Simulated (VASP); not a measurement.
# CaF2 (Fluorite): F into a neighbouring F vacancy, part 3 of 6

Aim: the barrier for one hop in CaF2 (Fluorite): F into a neighbouring F vacancy. The start is a cell from a database of measured crystal structures.

VASP 6.6.1; PBEsol; plane waves and PAW (Ca_pv, F).

So far. Step 2 (Relax the host): The run ended after 3 ionic steps, 0.007 eV below its first step, once forces and stress met EDIFFG = -0.02.

### 3. Relax the start (continued)

Relaxation path:

```tsv
step	energy less that of the first step (eV)	largest force (eV/Å)
1	0.0000	1.9026
2	-0.6683	0.8948
3	-0.8975	0.5054
4	-1.0284	0.3805
5	-1.1422	0.4094
6	-1.1989	0.2658
7	-1.2068	0.2206
8	-1.2297	0.1493
9	-1.2374	0.1443
10	-1.2437	0.1028
11	-1.2447	0.0828
12	-1.2476	0.0304
```

The atoms that moved most (Å):

```tsv
atom	dx	dy	dz	length
F27	-0.004	0.246	-0.012	0.247
F28	-0.234	0.036	0.021	0.238
F30	0.237	-0.011	-0.004	0.238
F31	-0.013	-0.234	0.000	0.234
F25	0.018	-0.013	0.221	0.223
F33	-0.003	-0.007	-0.209	0.209
Ca10	-0.092	-0.106	0.101	0.173
F22	-0.058	-0.083	0.096	0.140
```

Final coordinates:

```cif
data_structure
_symmetry_space_group_name_H-M 'P 1'
_symmetry_Int_Tables_number 1
_cell_length_a 7.6562
_cell_length_b 7.6562
_cell_length_c 11.4842
_cell_angle_alpha 60.000
_cell_angle_beta 60.000
_cell_angle_gamma 60.000
_cell_volume 476.00
loop_
_atom_site_label
_atom_site_type_symbol
_atom_site_fract_x
_atom_site_fract_y
_atom_site_fract_z
_atom_site_occupancy
Ca1 Ca 0.00045 0.00051 0.00156 1
Ca2 Ca 0.00306 0.00294 0.32754 1
Ca3 Ca 0.00064 0.00076 0.66664 1
Ca4 Ca 0.99909 0.49654 0.00199 1
Ca5 Ca 0.98085 0.50491 0.33921 1
Ca6 Ca 0.00409 0.49847 0.66357 1
Ca7 Ca 0.49653 0.99888 0.00192 1
Ca8 Ca 0.50468 0.98117 0.33923 1
Ca9 Ca 0.49844 0.00415 0.66351 1
Ca10 Ca 0.50966 0.50977 0.98106 1
Ca11 Ca 0.50547 0.50552 0.33851 1
Ca12 Ca 0.49589 0.49605 0.67199 1
F13 F 0.37497 0.37520 0.58552 1
F14 F 0.37411 0.37410 0.91547 1
F15 F 0.37595 0.87287 0.25170 1
F16 F 0.37374 0.87198 0.58512 1
F17 F 0.37423 0.87893 0.91358 1
F18 F 0.87291 0.37600 0.25168 1
F19 F 0.87180 0.37408 0.58504 1
F20 F 0.87898 0.37436 0.91343 1
F21 F 0.87299 0.87284 0.25204 1
F22 F 0.88314 0.88291 0.56813 1
F23 F 0.86655 0.86655 0.93385 1
F24 F 0.12447 0.12446 0.08390 1
F25 F 0.14593 0.14591 0.40300 1
F26 F 0.12235 0.12233 0.75111 1
F27 F 0.14777 0.60285 0.09737 1
F28 F 0.14641 0.60314 0.40286 1
F29 F 0.11744 0.63015 0.75171 1
F30 F 0.60337 0.14768 0.09746 1
F31 F 0.60329 0.14634 0.40302 1
F32 F 0.63006 0.11742 0.75159 1
F33 F 0.60305 0.60307 0.09724 1
F34 F 0.62199 0.62185 0.42227 1
F35 F 0.63049 0.63071 0.74271 1
```

A gap read on the k-mesh alone can miss the band edges.

This step gave:

```yaml
electronic_cycles: 131
electrons: 256
free_energy_toten: -212.4023 eV
fermi_energy: -0.6041 eV
gap_on_the_k_mesh: 6.786 eV
least_direct_gap_on_the_k_mesh: 6.786 eV
```

The run ended after 12 ionic steps, 1.248 eV below its first step, once the forces on the free atoms met EDIFFG = -0.05.

### 4. Relax the end

The end state is relaxed in the same way, so that both ends share their errors.

This cell carries charge +1, set by NELECT and balanced by a uniform background.

Contents of INCAR:

```
SYSTEM = Ca12F23
PREC = Normal
ENCUT = 400
EDIFF = 1E-05
NELM = 120
ISMEAR = 0
SIGMA = 0.05
LREAL = Auto
ALGO = Fast
GGA = PS
NELECT = 256
LORBIT = 11
LWAVE = .FALSE.
LCHARG = .FALSE.
NCORE = 6
IBRION = 2
NSW = 60
ISIF = 2
EDIFFG = -0.05
POTIM = 0.4
MAXMIX = 40
ISYM = 0
```

Contents of POSCAR:

```
Ca12F23
1.0
    0.0000000000      5.4137210120      5.4137210120
    5.4137210120      0.0000000000      5.4137210120
    8.1205815180      8.1205815180      0.0000000000
Ca F
12 23
Direct
   -0.0051221135     -0.0004722591      0.0012579482
   -0.0047162409      0.0021724639      0.3362033948
    0.0009540090      0.0021940744      0.6655592380
   -0.0013572150      0.4987173312      0.0009386735
   -0.0015470789      0.5040070854      0.3318184319
   -0.0101868064      0.5010757745      0.6697027556
    0.5017180313     -0.0054157647      0.0051298068
    0.5018452061     -0.0049510979      0.3335537544
    0.5012743732      0.0006910110      0.6649597138
    0.5009358664      0.4984119639      0.0000604806
    0.4992139329      0.4972749898      0.3330696851
    0.4958932579      0.5000692441      0.6666365496
    0.3721109556      0.3776899133      0.5851283767
    0.3728555807      0.3763001373      0.9170597602
    0.3725949451      0.8731222456      0.2522989256
    0.3704193124      0.8756791975      0.5849329559
    0.3789478022      0.8770639603      0.9130729331
    0.8735181864      0.3685840134      0.2513821231
    0.8762273814      0.3728983094      0.5847306012
    0.8778834470      0.3747031354      0.9153145522
    0.8778039564      0.8729687745      0.2529886578
    0.8757276555      0.8740045120      0.5825379583
    0.8750650213      0.8755776639      0.9165493643
    0.1285571463      0.1193195848      0.0830051772
    0.3807783470      0.3740882725      0.2477184718
    0.1226650272      0.1238910558      0.7519535642
    0.1192172798      0.6265738049      0.0893564495
    0.1237289445      0.6205273863      0.4177282563
    0.1261056511      0.6284245809      0.7481322621
    0.6182916057      0.1318624569      0.0811280314
    0.6303479139      0.1202731225      0.4158342936
    0.6253969544      0.1313578459      0.7471120917
    0.6199904524      0.6313868447      0.0840506307
    0.6238623269      0.6214620093      0.4173670656
    0.6192139448      0.6296922278      0.7514703994
```

Contents of KPOINTS:

```
Automatic mesh
0
Gamma
2 2 1
0 0 0
```

PAW data sets: Ca_pv and F (PBE family, release 64).

Command:

```sh
$ mpirun -np 6 vasp_std
```

What it wrote:

```text
[banner, memory and clock lines left out]
running    6 mpi-ranks, on    1 nodes
 distrk:  each k-point on    6 cores,    1 groups
 distr:  one band on    6 cores,    1 groups

 POSCAR found type information on POSCAR CaF
 POSCAR found :  2 types and      35 ions
 [... a notice as in an earlier step ...]

 [... a notice as in an earlier step ...]

 LDA part: xc-table for (Slater+PW92), standard interpolation
 [... a notice as in an earlier step ...]

 POSCAR, INCAR and KPOINTS ok, starting setup
 FFT: planning ... GRIDC
 FFT: planning ... GRID_SOFT
 FFT: planning ... GRID
 WAVECAR not read
 entering main loop
       N       E                     dE             d eps       ncg     rms          rms(c)
DAV:   1     0.537739612336E+04    0.53774E+04   -0.63341E+04  1280   0.231E+03
DAV:   2     0.210332145694E+04   -0.32741E+04   -0.31265E+04  1224   0.736E+02
DAV:   3     0.392114255173E+03   -0.17112E+04   -0.16609E+04  1608   0.363E+02
DAV:   4    -0.182709138615E+03   -0.57482E+03   -0.55949E+03  1842   0.206E+02
DAV:   5    -0.222342175077E+03   -0.39633E+02   -0.39502E+02  1872   0.629E+01BRMIX: very serious problems
 the old and the new charge density differ
 old charge density:   257.00000 new  256.00001
    0.197E+01
RMM:   6    -0.211114668992E+03    0.11228E+02   -0.46219E+01  1868   0.193E+01    0.780E+00
RMM:   7    -0.211029879462E+03    0.84790E-01   -0.60109E+00  1906   0.647E+00    0.545E+00
RMM:   8    -0.211079586386E+03   -0.49707E-01   -0.16575E+00  1957   0.472E+00    0.163E+00
RMM:   9    -0.211045149105E+03    0.34437E-01   -0.35678E-01  1982   0.165E+00    0.726E-01
RMM:  10    -0.211103160463E+03   -0.58011E-01   -0.52876E-01  1924   0.183E+00    0.113E+00
WARNING in EDDRMM: call to ZHEGV failed, returncode =   6  3    108
RMM:  11    -0.211076873737E+03    0.26287E-01   -0.68681E-02  1892   0.878E-01    0.555E-01
RMM:  12    -0.211074558271E+03    0.23155E-02   -0.55648E-02  1951   0.588E-01    0.982E-02
RMM:  13    -0.211075498183E+03   -0.93991E-03   -0.86967E-03  1985   0.204E-01    0.808E-02
RMM:  14    -0.211075812275E+03   -0.31409E-03   -0.31699E-03  1897   0.115E-01    0.293E-02
RMM:  15    -0.211075999801E+03   -0.18753E-03   -0.16872E-03  1675   0.736E-02    0.237E-02
RMM:  16    -0.211076063522E+03   -0.63721E-04   -0.81767E-04  1537   0.534E-02    0.128E-02
RMM:  17    -0.211076103242E+03   -0.39720E-04   -0.42611E-04  1461   0.383E-02    0.115E-02
RMM:  18    -0.211076121004E+03   -0.17763E-04   -0.22226E-04  1445   0.301E-02    0.856E-03
RMM:  19    -0.211076130196E+03   -0.91918E-05   -0.11536E-04  1341   0.222E-02    0.560E-03
RMM:  20    -0.211076133520E+03   -0.33236E-05   -0.57679E-05  1301   0.188E-02
   1 F= -.21107613E+03 E0= -.21107613E+03  d E =-.211076E+03
 curvature:   0.00 expect dE= 0.000E+00 dE for cont linesearch  0.000E+00
 trial: gam= 0.00000 g(F)=  0.926E+00 g(S)=  0.000E+00 ort = 0.000E+00 (trialstep = 0.100E+01)
 search vector abs. value=  0.926E+00
 bond charge predicted
       N       E                     dE             d eps       ncg     rms          rms(c)
DAV:   1    -0.211042706300E+03    0.33424E-01   -0.11981E+02  1856   0.437E+01    0.218E+00
RMM:   2    -0.211709765157E+03   -0.66706E+00   -0.71265E+00  1838   0.106E+01    0.261E+00
RMM:   3    -0.211790874634E+03   -0.81109E-01   -0.13924E+00  1724   0.386E+00    0.178E+00
RMM:   4    -0.211773626135E+03    0.17248E-01   -0.55995E-01  2011   0.223E+00    0.156E+00
RMM:   5    -0.211787220557E+03   -0.13594E-01   -0.51355E-02  1907   0.752E-01    0.892E-01
RMM:   6    -0.211783814993E+03    0.34056E-02   -0.24661E-01  1902   0.136E+00    0.157E+00
RMM:   7    -0.211777102480E+03    0.67125E-02   -0.16448E-02  1806   0.496E-01    0.830E-01
RMM:   8    -0.211776653170E+03    0.44931E-03   -0.89323E-03  2001   0.262E-01    0.436E-01
RMM:   9    -0.211776616666E+03    0.36504E-04   -0.14119E-03  1891   0.117E-01    0.280E-01
RMM:  10    -0.211775741072E+03    0.87559E-03   -0.48065E-03  1986   0.184E-01    0.113E-01
RMM:  11    -0.211775759220E+03   -0.18148E-04   -0.34415E-04  1764   0.623E-02    0.136E-01
RMM:  12    -0.211775757247E+03    0.19728E-05   -0.19360E-04  1621   0.373E-02    0.814E-02
WARNING in EDDRMM: call to ZHEGV failed, returncode =   8  4    115
RMM:  13    -0.211775748224E+03    0.90232E-05   -0.10450E-04  1560   0.305E-02    0.384E-02
RMM:  14    -0.211775748618E+03   -0.39361E-06   -0.50922E-05  1355   0.223E-02
   2 F= -.21177575E+03 E0= -.21177575E+03  d E =-.699615E+00
[... from here on, the cycles between the ionic steps are left out ...]
   3 F= -.21200797E+03 E0= -.21200797E+03  d E =-.931834E+00
   4 F= -.21214757E+03 E0= -.21214757E+03  d E =-.139602E+00
   5 F= -.21228409E+03 E0= -.21228409E+03  d E =-.276126E+00
[...]
WARNING in EDDRMM: call to ZHEGV failed, returncode =   8  4     79
   6 F= -.21234862E+03 E0= -.21234862E+03  d E =-.645239E-01
[...]
WARNING in EDDRMM: call to ZHEGV failed, returncode =   6  3    127
   7 F= -.21235831E+03 E0= -.21235831E+03  d E =-.742193E-01
   8 F= -.21238515E+03 E0= -.21238515E+03  d E =-.268365E-01
[...]
WARNING in EDDRMM: call to ZHEGV failed, returncode =   8  4     66
[...]
WARNING in EDDRMM: call to ZHEGV failed, returncode =   6  3    107
   9 F= -.21239173E+03 E0= -.21239173E+03  d E =-.334223E-01
[...]
WARNING in EDDRMM: call to ZHEGV failed, returncode =   6  3    114
  10 F= -.21239838E+03 E0= -.21239838E+03  d E =-.664473E-02
[...]
WARNING in EDDRMM: call to ZHEGV failed, returncode =   6  3     69
  11 F= -.21239929E+03 E0= -.21239929E+03  d E =-.755423E-02
 curvature:  -2.28 expect dE=-0.374E-02 dE for cont linesearch -0.175E-04
 trial: gam= 0.32583 g(F)=  0.164E-02 g(S)=  0.000E+00 ort = 0.212E-03 (trialstep = 0.247E+01)
 search vector abs. value=  0.240E-02
 bond charge predicted
       N       E                     dE             d eps       ncg     rms          rms(c)
DAV:   1    -0.212388891508E+03    0.10395E-01   -0.33115E+00  1616   0.633E+00    0.285E-01
RMM:   2    -0.212400285873E+03   -0.11394E-01   -0.11617E-01  1817   0.142E+00    0.174E-01
RMM:   3    -0.212401762962E+03   -0.14771E-02   -0.17347E-02  1831   0.487E-01    0.151E-01
RMM:   4    -0.212402074511E+03   -0.31155E-03   -0.38458E-03  1993   0.199E-01    0.160E-01
RMM:   5    -0.212402068069E+03    0.64420E-05   -0.43492E-04  1863   0.681E-02    0.139E-01
RMM:   6    -0.212402056005E+03    0.12064E-04   -0.39597E-04  1849   0.630E-02    0.119E-01
WARNING in EDDRMM: call to ZHEGV failed, returncode =   6  3    103
RMM:   7    -0.212402016142E+03    0.39862E-04   -0.17953E-04  1718   0.433E-02    0.944E-02
RMM:   8    -0.212401977461E+03    0.38682E-04   -0.85307E-05  1577   0.307E-02    0.538E-02
RMM:   9    -0.212401960732E+03    0.16729E-04   -0.11044E-04  1645   0.335E-02    0.320E-02
RMM:  10    -0.212401963194E+03   -0.24619E-05   -0.32089E-05   903   0.175E-02
  12 F= -.21240196E+03 E0= -.21240196E+03  d E =-.267407E-02
 trial-energy change:   -0.002674  1 .order   -0.002650   -0.004215   -0.001086
 step:   3.3234(harm=  3.3234)  dis= 0.01154  next Energy=  -212.402128 (dE=-0.284E-02)
 reached required accuracy - stopping structural energy minimisation
```

Elapsed: 5.3 min, on 6 MPI ranks of AMD EPYC 9R14 (Zen 4), shared host; peak memory 0.85 GiB.

(Continued in part 4 of 6.)

[Lines on the potential files, build, host, timing and source positions are cut from VASP's logs without a mark.]

[Logs are printed without paths, hosts, clocks, repeated set-up lines and the standing remarks that a program may print on its own settings, such as how far it seeks lower states.]

[Hosts, paths, dates, database ids (printed as entryN), source tags and the programs' standing remarks are cut or masked in the printed files.]

[Runs that stopped without an error message from VASP are left out.]
